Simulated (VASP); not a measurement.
# TlIn: single point with PBEsol

The system is TlIn.

```
CELL_PARAMETERS angstrom
1.58385 0.91443 5.18225
-1.58385 0.91443 5.18225
0.00000 -1.82887 5.18225
ATOMIC_POSITIONS crystal
Tl 0.50000 0.50000 0.50000
In 0.00000 0.00000 0.00000
```

```yaml
Program: VASP 6.6.1
Task: single point
Functional: PBEsol
Potentials_or_basis: VASP PAW PBE potentials, release 64 (Tl_d, In_d)
Cutoff: 520 eV
k_mesh: 15 × 15 × 15
Occupations: gaussian, width 0.1 eV
Spin: no spin polarisation
Dipole_correction: no
Further_INCAR_settings: ALGO = Normal; EDIFF = 1e-06; NBANDS = 20
```

```
Pressure               : 11.9 GPa
Band gap on the k mesh : zero (bands 13 and 14 overlap by 5.97 eV)
```

Levels at points of the mesh, in eV from the Fermi level:
```tsv
k point	band 9	band 10	band 11	band 12	band 13	band 14	band 15	band 16	band 17	band 18
(0.00, 0.00, 0.00)	-11.42	-11.42	-11.42	-4.81	-4.16	9.60	9.60	10.72	11.41	12.05
```

Wall time 4.3 min on 1 thread of Intel(R) Xeon(R) 6975P-C (Granite Rapids) (shared host), peak memory 0.48 GiB.

Caveat: the cell stands under pressure; the PAW data sets were made with another functional, which shifts forces and pressure a little; spin-orbit coupling is left out, which moves the levels of the heavy elements.
